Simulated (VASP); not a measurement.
# LaCrGe3: how cutoff and mesh change the moments, part 2 of 2

How far do the magnetic moments of LaCrGe3 depend on cutoff and mesh? The starting structure is a measured crystal structure from the Crystallography Open Database. The reference starts from ferromagnetic moments.

VASP 6.6.1.

Results so far: reference 1.58 μB on Cr; a 3×3×3 mesh 1.73 μB on Cr.

## Step 4: Run with an 8×8×8 mesh

Level of this step: PBEsol, spin-polarised from a ferromagnetic start; plane waves and PAW (La, Ge_d, Cr_pv) (VASP).

Against step 2 the input has an 8×8×8 mesh.

Input file INCAR:

```
SYSTEM = LaCrGe3
PREC = Accurate
ENCUT = 400
EDIFF = 1E-06
NELM = 150
ISMEAR = 1
SIGMA = 0.15
LREAL = .FALSE.
ALGO = Normal
GGA = PS
NBANDS = 85
ISPIN = 2
MAGMOM = 0 0 0 0 0 0 0 0 3 3
LMAXMIX = 6
AMIX = 0.2
BMIX = 1E-04
AMIX_MAG = 0.8
BMIX_MAG = 1E-04
LORBIT = 11
LWAVE = .FALSE.
LCHARG = .FALSE.
KPAR = 8
```

Input file POSCAR:

```
LaCrGe3
1.0
    6.2004000000      0.0000000000      0.0000000000
   -3.1002000000      5.3697039136      0.0000000000
    0.0000000000      0.0000000000      5.7660000000
La Ge Cr
2 6 2
Direct
    0.6666666667      0.3333333333      0.2500000000
    0.3333333333      0.6666666667      0.7500000000
    0.3866999999      0.1933499999      0.7500000000
    0.1933499999      0.8066500001      0.2500000000
    0.8066500001      0.6133000001      0.7500000000
    0.6133000001      0.8066500001      0.2500000000
    0.8066500001      0.1933499999      0.7500000000
    0.1933499999      0.3866999999      0.2500000000
    0.0000000000      0.0000000000      0.5000000000
    0.0000000000      0.0000000000      0.0000000000
```

Input file KPOINTS:

```
Automatic mesh
0
Gamma
8 8 8
0 0 0
```

Potentials, in the order of the species: La, Ge_d and Cr_pv (PBE family, release 64).

On the command line:

```console
mpirun -np 8 vasp_std
```

The program printed:

```text
[banner, memory and clock lines left out]
running    8 mpi-ranks, on    1 nodes
[...]
[... a notice as in an earlier step ...]

 [... a notice as in an earlier step ...]

 LDA part: xc-table for (Slater+PW92), standard interpolation
 POSCAR, INCAR and KPOINTS ok, starting setup
[...]
entering main loop
       N       E                     dE             d eps       ncg     rms          rms(c)
DAV:   1     0.161105495676E+04    0.16111E+04   -0.43709E+04 19499   0.320E+03
DAV:   2     0.388925179180E+03   -0.12221E+04   -0.11279E+04 17040   0.879E+02
DAV:   3    -0.224104232721E+01   -0.39117E+03   -0.36400E+03 17216   0.280E+02
DAV:   4    -0.662645849605E+02   -0.64024E+02   -0.59952E+02 23628   0.108E+02
[...]
DAV:  18    -0.657395171415E+02   -0.11447E-04   -0.36713E-05 25128   0.224E-02    0.122E-02
DAV:  19    -0.657395237689E+02   -0.66274E-05   -0.30070E-05 24848   0.149E-02    0.808E-03
DAV:  20    -0.657395246231E+02   -0.85422E-06   -0.60813E-06 22168   0.882E-03
   1 F= -.65739525E+02 E0= -.65738502E+02  d E =-.306688E-02  mag=     2.6664
```

Wall time 4.7 min (8 MPI ranks of AMD EPYC 7R43, shared host); peak memory 6.9 GiB.

Parts of OUTCAR (step 4):

```text
  Total       -5.4350968     -5.4350968     -5.5926291      0.0000000     -0.0000000      0.0000000
  in kB      -45.3600142    -45.3600142    -46.6747408      0.0000000     -0.0000000      0.0000000
  external PRESSURE =     -45.7982564 kB  Pullay stress =       0.0000000 kB

 POSITION                                       TOTAL-FORCE (eV/Angst)
 -----------------------------------------------------------------------------------
      3.10020      1.78990      1.44150        -0.000000      0.000000      0.000000
     -0.00000      3.57980      4.32450        -0.000000      0.000000      0.000000
      1.79827      1.03823      4.32450        -0.323345     -0.186684      0.000000
     -1.30193      4.33147      1.44150        -0.323345      0.186684     -0.000000
      3.10020      3.29324      4.32450        -0.000000      0.373367     -0.000000
      1.30193      4.33147      1.44150         0.323345      0.186684      0.000000
      4.40213      1.03823      4.32450         0.323345     -0.186684      0.000000
     -0.00000      2.07646      1.44150        -0.000000     -0.373367      0.000000
      0.00000      0.00000      2.88300        -0.000000      0.000000      0.000000
      0.00000      0.00000      0.00000        -0.000000      0.000000      0.000000
 -----------------------------------------------------------------------------------
    total drift:                               -0.000000      0.000000      0.000000

  FREE ENERGIE OF THE ION-ELECTRON SYSTEM (eV)
  ---------------------------------------------------
  free  energy   TOTEN  =       -65.7395246231 eV

  energy  without entropy=      -65.7364577409  energy(sigma->0) =      -65.73850233

 magnetization (x)
# of ion       s       p       d       f       tot
--------------------------------------------------
    1       -0.003  -0.004  -0.040  -0.017  -0.064
    2       -0.003  -0.004  -0.040  -0.017  -0.064
    3       -0.010  -0.038   0.004   0.000  -0.045
    4       -0.010  -0.038   0.004   0.000  -0.045
    5       -0.010  -0.038   0.004   0.000  -0.045
    6       -0.010  -0.038   0.004   0.000  -0.045
    7       -0.010  -0.038   0.004   0.000  -0.045
    8       -0.010  -0.038   0.004   0.000  -0.045
    9        0.008   0.015   1.555   0.000   1.579
   10        0.008   0.015   1.555   0.000   1.579
--------------------------------------------------
tot         -0.051  -0.204   3.051  -0.034   2.762

[... 1 part as in an earlier step ...]

[... 2 further parts left out ...]
[key lines of the parts left out:]
E-fermi :   8.5100
```

An 8×8×8 mesh: the moments inside the Cr spheres have a mean size of 1.58 μB, and the cell carries 2.67 μB, with no gap.

## Step 5: Run with a cutoff of 550 eV

Against step 2 the input has ENCUT = 550.

INCAR: that of step 4 with these lines changed.

```diff
@@ -2,3 +2,3 @@
 PREC = Accurate
-ENCUT = 400
+ENCUT = 550
 EDIFF = 1E-06
```

POSCAR is that of step 4.

Input file KPOINTS:

```
Automatic mesh
0
Gamma
6 6 6
0 0 0
```

On the command line:

```console
mpirun -np 8 vasp_std
```

The program printed:

```text
[... set-up lines as in an earlier step ...]
 entering main loop
       N       E                     dE             d eps       ncg     rms          rms(c)
DAV:   1     0.182184396160E+04    0.18218E+04   -0.52164E+04 11058   0.383E+03
DAV:   2     0.483112805839E+03   -0.13387E+04   -0.12403E+04  9520   0.104E+03
DAV:   3     0.198848520543E+02   -0.46323E+03   -0.42948E+03  9728   0.322E+02
DAV:   4    -0.646353008350E+02   -0.84520E+02   -0.79004E+02 12834   0.131E+02
[...]
DAV:  19    -0.657386311460E+02   -0.70032E-05   -0.31952E-05 13624   0.167E-02    0.109E-02
DAV:  20    -0.657386342468E+02   -0.31008E-05   -0.16937E-05 13448   0.142E-02    0.690E-03
DAV:  21    -0.657386336902E+02    0.55658E-06   -0.27446E-06 10440   0.841E-03
   1 F= -.65738634E+02 E0= -.65736955E+02  d E =-.503600E-02  mag=     2.6622
```

Run time: 5.2 min. Hardware: 8 MPI ranks; peak memory 7 GiB; 41 min of CPU time.

OUTCAR, selected parts (step 5):

```text
  Total       -4.9111006     -4.9111006     -4.9630982      0.0000000     -0.0000000      0.0000000
  in kB      -40.9868673    -40.9868673    -41.4208267      0.0000000     -0.0000000      0.0000000
  external PRESSURE =     -41.1315204 kB  Pullay stress =       0.0000000 kB

 POSITION                                       TOTAL-FORCE (eV/Angst)
 -----------------------------------------------------------------------------------
      3.10020      1.78990      1.44150        -0.000000     -0.000000      0.000000
     -0.00000      3.57980      4.32450        -0.000000     -0.000000      0.000000
      1.79827      1.03823      4.32450        -0.318951     -0.184147      0.000000
     -1.30193      4.33147      1.44150        -0.318951      0.184147     -0.000000
      3.10020      3.29324      4.32450        -0.000000      0.368293      0.000000
      1.30193      4.33147      1.44150         0.318951      0.184147      0.000000
      4.40213      1.03823      4.32450         0.318951     -0.184147      0.000000
     -0.00000      2.07646      1.44150        -0.000000     -0.368293     -0.000000
      0.00000      0.00000      2.88300        -0.000000     -0.000000      0.000000
      0.00000      0.00000      0.00000        -0.000000     -0.000000      0.000000
 -----------------------------------------------------------------------------------
    total drift:                               -0.000000      0.000000      0.000000

  FREE ENERGIE OF THE ION-ELECTRON SYSTEM (eV)
  ---------------------------------------------------
  free  energy   TOTEN  =       -65.7386336902 eV

  energy  without entropy=      -65.7335976930  energy(sigma->0) =      -65.73695502

 magnetization (x)
# of ion       s       p       d       f       tot
--------------------------------------------------
    1       -0.003  -0.004  -0.041  -0.018  -0.066
    2       -0.003  -0.004  -0.041  -0.018  -0.066
    3       -0.010  -0.038   0.004   0.000  -0.045
    4       -0.010  -0.038   0.004   0.000  -0.045
    5       -0.010  -0.038   0.004   0.000  -0.045
    6       -0.010  -0.038   0.004   0.000  -0.045
    7       -0.010  -0.038   0.004   0.000  -0.045
    8       -0.010  -0.038   0.004   0.000  -0.045
    9        0.009   0.015   1.557   0.000   1.582
   10        0.009   0.015   1.557   0.000   1.582
--------------------------------------------------
tot         -0.048  -0.207   3.054  -0.035   2.763

[... 1 part as in an earlier step ...]

[... 2 further parts left out ...]
[key lines of the parts left out:]
E-fermi :   8.5074
```

A cutoff of 550 eV: the moments inside the Cr spheres have a mean size of 1.58 μB, and the cell carries 2.66 μB, with no gap.

## Step 6: Comparison

```csv
run,mean size of the moment on Cr (μB),cell (μB),gap on the mesh (eV),core minutes
reference,1.58,2.66,none,22.5
a 3×3×3 mesh,1.73,3.02,none,4.13
an 8×8×8 mesh,1.58,2.67,none,37.6
a cutoff of 550 eV,1.58,2.66,none,41.2
```

Core minutes are wall time times ranks of the run shown, on a shared host.

## Step 7: Results

```yaml
mean_size_of_the_moment_on_cr_reference: 1.58 μB
mean_size_of_the_moment_on_cr_a_3x3x3_mesh: 1.73 μB
mean_size_of_the_moment_on_cr_an_8x8x8_mesh: 1.58 μB
mean_size_of_the_moment_on_cr_a_cutoff_of_550_ev: 1.58 μB
```

**Reading.** The Cr moment is 1.58 μB in the reference and moves most with a 3×3×3 mesh, by +0.147 μB. On finer settings it changes by -0.002 μB with an 8×8×8 mesh and +0.001 μB with a cutoff of 550 eV. The functional and the magnetic order aren't tested here. Further runs on this material are not shown.

[Lines on the potential files, build, host, timing and source positions are cut from VASP's logs without a mark.]

[Logs are printed without paths, hosts, clocks, repeated set-up lines and the standing remarks that a program may print on its own settings, such as how far it seeks lower states.]

[Hosts, paths, dates, database ids (printed as entryN), source tags and the programs' standing remarks are cut or masked in the printed files.]
